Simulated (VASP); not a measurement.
# Gap, carriers and strain in GeI2 (P-3m1), part 3 of 11

Aim: the gap of GeI2, the masses at its band edges and their response to strain. The start is a cell from a database of measured crystal structures.

VASP 6.6.1, plane waves and PAW; the level of theory is named at each step.

So far, least gap on mesh and path (eV): step 3 (bands on a dense mesh) 1.80.

The database entry behind the starting cell has ideal inner coordinates that were not refined, so it need not match the best structure at ambient conditions.

## 5. Bands with spin-orbit coupling

This step: PBEsol, spin-orbit coupling; plane waves and PAW (Ge_d, I) (VASP 6.6.1).

Spin-orbit coupling can split and shift the band edges, more so for heavy elements, so the bands are solved again with spinors.

Input file INCAR:

```
SYSTEM = GeI2
PREC = Accurate
ENCUT = 410
EDIFF = 1E-06
NELM = 100
ISMEAR = 0
SIGMA = 0.02
LREAL = .FALSE.
ALGO = Normal
GGA = PS
LNONCOLLINEAR = .TRUE.
MAGMOM = 0 0 0 0 0 0 0 0 0
NBANDS = 40
GGA_COMPAT = .FALSE.
LASPH = .TRUE.
LSORBIT = .TRUE.
LORBIT = 11
LWAVE = .FALSE.
LCHARG = .FALSE.
KPAR = 4
ISIF = 2
```

Input file POSCAR:

```
GeI2
1.0
    4.1300000360      0.0000000000      0.0000000000
   -2.0650000180      3.5766849490      0.0000000000
    0.0000000000      0.0000000000      6.7900000000
Ge I
1 2
Direct
    0.0000000000      0.0000000000      0.0000000000
    0.3333333330      0.6666666670      0.2583347488
    0.6666666670      0.3333333330      0.7416652512
```

Input file KPOINTS:

```
Automatic mesh
0
Gamma
8 8 4
0 0 0
```

Input file KPOINTS_OPT:

```
Line mode
16
Line-mode
Reciprocal
  0.00000000   0.00000000   0.00000000 GAMMA
  0.50000000   0.00000000   0.00000000 M

  0.50000000   0.00000000   0.00000000 M
  0.33333333   0.33333333   0.00000000 K

  0.33333333   0.33333333   0.00000000 K
  0.00000000   0.00000000   0.00000000 GAMMA

  0.00000000   0.00000000   0.00000000 GAMMA
  0.00000000   0.00000000   0.50000000 A

  0.00000000   0.00000000   0.50000000 A
  0.50000000   0.00000000   0.50000000 L

  0.50000000   0.00000000   0.50000000 L
  0.33333333   0.33333333   0.50000000 H

  0.33333333   0.33333333   0.50000000 H
  0.00000000   0.00000000   0.50000000 A

  0.50000000   0.00000000   0.50000000 L
  0.50000000   0.00000000   0.00000000 M

  0.33333333   0.33333333   0.00000000 K
  0.33333333   0.33333333   0.50000000 H
```

The projector-augmented-wave data sets are Ge_d and I (PBE family, release 64).

Started as:

```sh
$ mpirun -np 4 vasp_ncl
```

Output:

```text
[... set-up lines as in an earlier step ...]
 entering main loop
       N       E                     dE             d eps       ncg     rms          rms(c)
DAV:   1     0.230065908864E+03    0.23007E+03   -0.10755E+04  3752   0.186E+03
DAV:   2     0.288301061209E+02   -0.20124E+03   -0.19072E+03  2968   0.574E+02
DAV:   3    -0.755655090851E+01   -0.36387E+02   -0.35801E+02  3320   0.142E+02
DAV:   4    -0.966576094663E+01   -0.21092E+01   -0.21053E+01  3360   0.430E+01
DAV:   5    -0.973868394372E+01   -0.72923E-01   -0.72917E-01  3680   0.768E+00    0.694E+00
DAV:   6    -0.970585515828E+01    0.32829E-01   -0.65490E-02  3936   0.251E+00    0.438E+00
DAV:   7    -0.970447360638E+01    0.13816E-02   -0.27438E-02  3592   0.889E-01    0.242E+00
DAV:   8    -0.970530622742E+01   -0.83262E-03   -0.37905E-03  3328   0.386E-01    0.235E-01
DAV:   9    -0.970505900092E+01    0.24723E-03   -0.71902E-04  3368   0.254E-01    0.126E-01
DAV:  10    -0.970507880834E+01   -0.19807E-04   -0.19696E-04  3312   0.775E-02    0.533E-02
DAV:  11    -0.970508574519E+01   -0.69368E-05   -0.13629E-05  3496   0.291E-02    0.171E-02
DAV:  12    -0.970508649292E+01   -0.74773E-06   -0.13269E-06  2824   0.103E-02
   1 F= -.97050865E+01 E0= -.97050865E+01  d E =-.730333E-21  mag=    -0.0000    -0.0000    -0.0000
 Start KPOINTS_OPT (optional k-point list driver)
k-point batch [1-35\144]
       N       E                     dE             ncg
DAV:   1     0.468211815599E+03   -0.19141E+05     3712
DAV:   2    -0.668642615020E+04   -0.71546E+04     3016
DAV:   3    -0.793955634246E+04   -0.12531E+04     3376
DAV:   4    -0.801021739254E+04   -0.70661E+02     3352
DAV:   5    -0.801267920501E+04   -0.24618E+01     3680
DAV:   6    -0.801275494371E+04   -0.75739E-01     3856
DAV:   7    -0.801275657834E+04   -0.16346E-02     3880
DAV:   8    -0.801275663814E+04   -0.59798E-04     3768
DAV:   9    -0.801275664068E+04   -0.25376E-05     2392
DAV:  10    -0.801275664085E+04   -0.17190E-06     2176
[...]
k-point batch [141-144\144]
       N       E                     dE             ncg
DAV:   1     0.217923828469E+05   -0.31467E+04      448
DAV:   2     0.209940030327E+05   -0.79838E+03      328
DAV:   3     0.208467164630E+05   -0.14729E+03      368
DAV:   4     0.208376487625E+05   -0.90677E+01      384
DAV:   5     0.208373384681E+05   -0.31029E+00      416
DAV:   6     0.208373273591E+05   -0.11109E-01      432
DAV:   7     0.208373269419E+05   -0.41718E-03      424
DAV:   8     0.208373269316E+05   -0.10280E-04      408
DAV:   9     0.208373269311E+05   -0.47788E-06      264
```

Elapsed: 2.6 min, on 4 MPI ranks of Intel Xeon 6975P-C (Granite Rapids), shared host; peak memory 2 GiB.

From OUTCAR (step 5):

```text
   k-points           NKPTS =     35   k-points in BZ     NKDIM =     35   number of bands    NBANDS=     40

   NELECT =      28.0000    total number of electrons

 E-fermi :   4.0709

 k-point     1 :       0.0000    0.0000    0.0000
  band No.  band energies     occupation
    ...
     24       2.8008      1.00000
     25       2.8229      1.00000
     26       2.8229      1.00000
     27       2.9430      1.00000
     28       2.9430      1.00000
     29       5.8535      0.00000
     30       5.8535      0.00000
     31       6.3426      0.00000
     32       6.3426      0.00000
     33       6.5715      0.00000
    ...

  Total        0.6041355      0.6041355      0.3229526      0.0000000      0.0000000      0.0000000
  in kB        9.6503801      9.6503801      5.1588018      0.0000000      0.0000000      0.0000000
  external PRESSURE =       8.1531873 kB  Pullay stress =       0.0000000 kB

 POSITION                                       TOTAL-FORCE (eV/Angst)
 -----------------------------------------------------------------------------------
      0.00000      0.00000      0.00000        -0.000000      0.000000      0.000000
     -0.00000      2.38446      1.75409         0.000000     -0.000000      0.018830
      2.06500      1.19223      5.03591        -0.000000      0.000000     -0.018830
 -----------------------------------------------------------------------------------
    total drift:                               -0.000000     -0.000000     -0.000000

  FREE ENERGIE OF THE ION-ELECTRON SYSTEM (eV)
  ---------------------------------------------------
  free  energy   TOTEN  =        -9.7050864929 eV

  energy  without entropy=       -9.7050864929  energy(sigma->0) =       -9.70508649

 Spin-Orbit-Coupling matrix elements
 Ion:    1  E_soc:     -0.0149781
 Ion:    2  E_soc:     -0.2768695
 Ion:    3  E_soc:     -0.2768695

 magnetization (x)
# of ion       s       p       d       tot
------------------------------------------
    1        0.000  -0.000   0.000   0.000
    2       -0.000  -0.000  -0.000  -0.000
    3       -0.000  -0.000  -0.000  -0.000
--------------------------------------------------
tot         -0.000  -0.000  -0.000  -0.000

 magnetization (y)
# of ion       s       p       d       tot
------------------------------------------
    1        0.000   0.000  -0.000  -0.000
    2        0.000   0.000   0.000   0.000
    3        0.000   0.000  -0.000   0.000
--------------------------------------------------
tot          0.000   0.000   0.000   0.000

 magnetization (z)
# of ion       s       p       d       tot
------------------------------------------
    1       -0.000  -0.000  -0.000  -0.000
    2        0.000   0.000   0.000   0.000
    3        0.000   0.000   0.000   0.000
--------------------------------------------------
tot         -0.000  -0.000  -0.000  -0.000

[... 7 parts as in an earlier step ...]

[... 9 further parts left out ...]
```

LASPH is on here and off in the session's scalar semilocal runs, so a comparison with those holds both changes.

This step gave:

| Quantity | Value |
| --- | --- |
| SCF cycles | 12 |
| bands | 40 |
| free energy (TOTEN) | -9.705 eV |
| Fermi energy | 4.071 eV |
| pressure | 0.8153 GPa |
| least gap on mesh and path | 1.655 eV |
| least direct gap on mesh and path | 1.655 eV |
| valence top at k | 0, 0, 0.5 |

The spin moment in the PAW sphere vanishes on all atoms.

On-site spin-orbit energy by atom:

| atom | on-site spin-orbit energy (eV) |
| --- | --- |
| Ge1 | -0.015 |
| I2 | -0.277 |
| I3 | -0.277 |

Electronic bands along the path, in eV, zero at the valence-band top; v1 is the highest filled band, c1 the lowest empty one:

| point | v4 | v3 | v2 | v1 | c1 | c2 | c3 | c4 |
| --- | --- | --- | --- | --- | --- | --- | --- | --- |
| Γ | -1.12 | -1.12 | -1.00 | -1.00 | 1.91 | 1.91 | 2.40 | 2.40 |
| 0.53 of the way | -1.07 | -1.07 | -0.44 | -0.44 | 2.20 | 2.20 | 2.86 | 2.86 |
| M | -1.43 | -1.43 | -0.74 | -0.74 | 2.14 | 2.14 | 2.92 | 2.92 |
| 0.47 of the way | -1.98 | -1.98 | -0.86 | -0.86 | 3.06 | 3.06 | 3.13 | 3.13 |
| K | -2.49 | -2.49 | -1.18 | -1.18 | 3.83 | 3.83 | 3.84 | 3.84 |
| 0.47 of the way | -1.36 | -1.36 | -0.50 | -0.50 | 2.83 | 2.83 | 2.99 | 2.99 |
| Γ | -1.12 | -1.12 | -1.00 | -1.00 | 1.91 | 1.91 | 2.40 | 2.40 |
| 0.47 of the way | -0.91 | -0.91 | -0.42 | -0.42 | 1.80 | 1.80 | 2.29 | 2.29 |
| A | -0.83 | -0.83 | 0.00 | 0.00 | 1.66 | 1.66 | 2.16 | 2.16 |
| 0.53 of the way | -1.46 | -1.46 | -0.74 | -0.74 | 2.69 | 2.69 | 3.17 | 3.17 |
| L | -1.63 | -1.63 | -1.29 | -1.29 | 2.50 | 2.50 | 2.85 | 2.85 |
| 0.53 of the way | -1.49 | -1.49 | -0.73 | -0.73 | 2.60 | 2.60 | 2.79 | 2.79 |
| H | -1.47 | -1.47 | -0.38 | -0.38 | 2.54 | 2.54 | 2.57 | 2.57 |
| 0.47 of the way | -1.66 | -1.66 | -0.35 | -0.35 | 2.46 | 2.46 | 3.37 | 3.37 |
| A | -0.83 | -0.83 | 0.00 | 0.00 | 1.66 | 1.66 | 2.16 | 2.16 |
| jump to L | -1.63 | -1.63 | -1.29 | -1.29 | 2.50 | 2.50 | 2.85 | 2.85 |
| 0.47 of the way | -1.51 | -1.51 | -1.20 | -1.20 | 2.51 | 2.51 | 3.16 | 3.16 |
| M | -1.43 | -1.43 | -0.74 | -0.74 | 2.14 | 2.14 | 2.92 | 2.92 |
| jump to K | -2.49 | -2.49 | -1.18 | -1.18 | 3.83 | 3.83 | 3.84 | 3.84 |
| 0.53 of the way | -1.91 | -1.91 | -0.75 | -0.75 | 3.11 | 3.11 | 3.12 | 3.12 |
| H | -1.47 | -1.47 | -0.38 | -0.38 | 2.54 | 2.54 | 2.57 | 2.57 |

Of the projections kept (Ge, I), the largest for each band there; the rest of the weight can lie on other orbitals:

| point | v4 | v3 | v2 | v1 | c1 | c2 | c3 | c4 |
| --- | --- | --- | --- | --- | --- | --- | --- | --- |
| Γ | I 0.82 | I 0.82 | I 0.97 | I 0.97 | Ge 0.62 | Ge 0.62 | Ge 0.65 | Ge 0.65 |
| M | I 0.93 | I 0.93 | I 0.83 | I 0.83 | Ge 0.63 | Ge 0.63 | Ge 0.61 | Ge 0.61 |
| K | I 0.95 | I 0.95 | I 0.72 | I 0.72 | I 0.51 | I 0.51 | Ge 0.51 | Ge 0.51 |
| Γ | I 0.82 | I 0.82 | I 0.97 | I 0.97 | Ge 0.62 | Ge 0.62 | Ge 0.65 | Ge 0.65 |
| A | I 0.97 | I 0.97 | I 0.72 | I 0.72 | Ge 0.69 | Ge 0.69 | Ge 0.73 | Ge 0.73 |
| L | I 0.89 | I 0.89 | I 0.85 | I 0.85 | Ge 0.60 | Ge 0.60 | I 0.52 | I 0.52 |

## 6. Effective masses with spin-orbit coupling

The masses are taken again with the coupling, at the edges of the step before.

Changes to INCAR since step 5:

```diff
@@ -3,3 +3,3 @@
 ENCUT = 410
-EDIFF = 1E-06
+EDIFF = 1E-08
 NELM = 100
@@ -20,2 +20 @@
 KPAR = 4
-ISIF = 2
```

POSCAR is that of step 5.

KPOINTS is that of step 5.

Input file KPOINTS_OPT:

```
points round the band edges
26
Reciprocal
  0.0000000000   0.0000000000   0.5000000000 1
  0.0000000000   0.0000000000   0.5000000000 1
 -0.0052584794   0.0026292397   0.5000000000 1
  0.0052584794  -0.0026292397   0.5000000000 1
  0.0000000000  -0.0045539767   0.5000000000 1
  0.0000000000   0.0045539767   0.5000000000 1
  0.0000000000   0.0000000000   0.4913547035 1
  0.0000000000   0.0000000000   0.5086452965 1
 -0.0197192976   0.0098596488   0.5000000000 1
  0.0197192976  -0.0098596488   0.5000000000 1
  0.0000000000  -0.0170774127   0.5000000000 1
  0.0000000000   0.0170774127   0.5000000000 1
  0.0000000000   0.0000000000   0.4675801381 1
  0.0000000000   0.0000000000   0.5324198619 1
 -0.0052584794   0.0026292397   0.5000000000 1
  0.0052584794  -0.0026292397   0.5000000000 1
  0.0000000000  -0.0045539767   0.5000000000 1
  0.0000000000   0.0045539767   0.5000000000 1
  0.0000000000   0.0000000000   0.4913547035 1
  0.0000000000   0.0000000000   0.5086452965 1
 -0.0197192976   0.0098596488   0.5000000000 1
  0.0197192976  -0.0098596488   0.5000000000 1
  0.0000000000  -0.0170774127   0.5000000000 1
  0.0000000000   0.0170774127   0.5000000000 1
  0.0000000000   0.0000000000   0.4675801381 1
  0.0000000000   0.0000000000   0.5324198619 1
```

Started as:

```sh
$ mpirun -np 4 vasp_ncl
```

Output:

```text
[... set-up lines as in an earlier step ...]
 entering main loop
       N       E                     dE             d eps       ncg     rms          rms(c)
[... 11 cycles as in an earlier step ...]
DAV:  12    -0.970508649878E+01   -0.75359E-06   -0.13856E-06  3368   0.103E-02    0.633E-03
DAV:  13    -0.970508807171E+01   -0.15729E-05   -0.10694E-06  3328   0.683E-03    0.157E-03
DAV:  14    -0.970508811764E+01   -0.45933E-07   -0.28534E-08  3488   0.158E-03    0.101E-03
DAV:  15    -0.970508809931E+01    0.18332E-07   -0.16953E-08  2680   0.641E-04    0.325E-04
DAV:  16    -0.970508808908E+01    0.10230E-07   -0.64238E-09  2624   0.453E-04    0.143E-04
DAV:  17    -0.970508808593E+01    0.31482E-08   -0.46857E-10  2072   0.164E-04
   1 F= -.97050881E+01 E0= -.97050881E+01  d E =-.750310E-21  mag=    -0.0000    -0.0000     0.0000
 Start KPOINTS_OPT (optional k-point list driver)
k-point batch [1-26\26]
       N       E                     dE             ncg
DAV:   1     0.799715740024E+03   -0.32372E+04     2728
DAV:   2    -0.453205811022E+04   -0.53318E+04     2328
DAV:   3    -0.549147552540E+04   -0.95942E+03     2512
DAV:   4    -0.554552223100E+04   -0.54047E+02     2464
DAV:   5    -0.554730151367E+04   -0.17793E+01     2688
DAV:   6    -0.554735843023E+04   -0.56917E-01     2920
DAV:   7    -0.554735984618E+04   -0.14159E-02     2656
DAV:   8    -0.554735991051E+04   -0.64333E-04     2952
DAV:   9    -0.554735991297E+04   -0.24574E-05     2624
DAV:  10    -0.554735991313E+04   -0.16256E-06     2128
DAV:  11    -0.554735991314E+04   -0.86930E-08     1560
```

The job ended after 95 s (4 MPI ranks; peak memory 2 GiB; 6.3 min of CPU time).

From OUTCAR (step 6):

```text
   NELECT =      28.0000    total number of electrons

 E-fermi :   4.0712

 k-point     1 :       0.0000    0.0000    0.0000
  band No.  band energies     occupation
    ...
     24       2.8010      1.00000
     25       2.8232      1.00000
     26       2.8232      1.00000
     27       2.9432      1.00000
     28       2.9432      1.00000
     29       5.8539      0.00000
     30       5.8539      0.00000
     31       6.3429      0.00000
     32       6.3429      0.00000
     33       6.5719      0.00000
    ...

  Total        0.6101296      0.6101296      0.3293958      0.0000000     -0.0000000      0.0000000
  in kB        9.7461290      9.7461290      5.2617245      0.0000000     -0.0000000      0.0000000
  external PRESSURE =       8.2513275 kB  Pullay stress =       0.0000000 kB

 POSITION                                       TOTAL-FORCE (eV/Angst)
 -----------------------------------------------------------------------------------
      0.00000      0.00000      0.00000        -0.000000      0.000000      0.000000
     -0.00000      2.38446      1.75409         0.000000     -0.000000      0.018798
      2.06500      1.19223      5.03591        -0.000000      0.000000     -0.018798
 -----------------------------------------------------------------------------------
    total drift:                               -0.000000     -0.000000      0.000000

  FREE ENERGIE OF THE ION-ELECTRON SYSTEM (eV)
  ---------------------------------------------------
  free  energy   TOTEN  =        -9.7050880859 eV

  energy  without entropy=       -9.7050880859  energy(sigma->0) =       -9.70508809

 Spin-Orbit-Coupling matrix elements
 Ion:    1  E_soc:     -0.0149781
 Ion:    2  E_soc:     -0.2768618
 Ion:    3  E_soc:     -0.2768618

 magnetization (x)
# of ion       s       p       d       tot
------------------------------------------
    1       -0.000   0.000   0.000   0.000
    2        0.000   0.000  -0.000   0.000
    3        0.000   0.000  -0.000   0.000
--------------------------------------------------
tot          0.000   0.000  -0.000   0.000

 magnetization (y)
# of ion       s       p       d       tot
------------------------------------------
    1        0.000   0.000   0.000   0.000
    2        0.000  -0.000  -0.000  -0.000
    3        0.000   0.000  -0.000   0.000
--------------------------------------------------
tot          0.000   0.000  -0.000   0.000

[... 10 parts as in an earlier step ...]

[... 8 further parts left out ...]
```

Numbers from this step:

- SCF cycles: 17
- pressure: 0.8251 GPa

The spin moment in the PAW sphere vanishes on all atoms.

On-site spin-orbit energy by atom:

| atom | on-site spin-orbit energy (eV) |
| --- | --- |
| Ge1 | -0.015 |
| I2 | -0.277 |
| I3 | -0.277 |

Central differences; holes have negative curvature. Effective masses along the Cartesian axes:

| edge | band from the gap | direction | step (Å⁻¹) | mass (electron masses) |
| --- | --- | --- | --- | --- |
| VBM | -1 | x | 0.008 | -3.121 |
| VBM | -2 | x | 0.008 | -3.121 |
| VBM | -1 | y | 0.008 | -3.121 |
| VBM | -2 | y | 0.008 | -3.121 |
| VBM | -1 | z | 0.008 | -0.485 |
| VBM | -2 | z | 0.008 | -0.485 |
| VBM | -1 | x | 0.03 | -3.118 |
| VBM | -2 | x | 0.03 | -3.118 |
| VBM | -1 | y | 0.03 | -3.117 |
| VBM | -2 | y | 0.03 | -3.117 |
| VBM | -1 | z | 0.03 | -0.4861 |
| VBM | -2 | z | 0.03 | -0.4861 |
| CBM | 1 | x | 0.008 | 0.1739 |
| CBM | 2 | x | 0.008 | 0.1739 |
| CBM | 1 | y | 0.008 | 0.1739 |
| CBM | 2 | y | 0.008 | 0.1739 |
| CBM | 1 | z | 0.008 | 1.121 |
| CBM | 2 | z | 0.008 | 1.121 |
| CBM | 1 | x | 0.03 | 0.1768 |
| CBM | 2 | x | 0.03 | 0.1768 |
| CBM | 1 | y | 0.03 | 0.1768 |
| CBM | 2 | y | 0.03 | 0.1768 |
| CBM | 1 | z | 0.03 | 1.127 |
| CBM | 2 | z | 0.03 | 1.127 |

(Continued in part 4 of 11.)

[Lines on the potential files, build, host, timing and source positions are cut from VASP's logs without a mark.]

[Logs are printed without paths, hosts, clocks, repeated set-up lines and the standing remarks that a program may print on its own settings, such as how far it seeks lower states.]

[Hosts, paths, dates, database ids (printed as entryN), source tags and the programs' standing remarks are cut or masked in the printed files.]

[In band tables of VASP the shares of atoms and orbitals are scaled to a sum of 1 inside the atoms' spheres.]

[Gaps and slopes under strain along one axis are those of the sampled path and mesh points; where strain splits equal valleys, another of them can be the edge.]
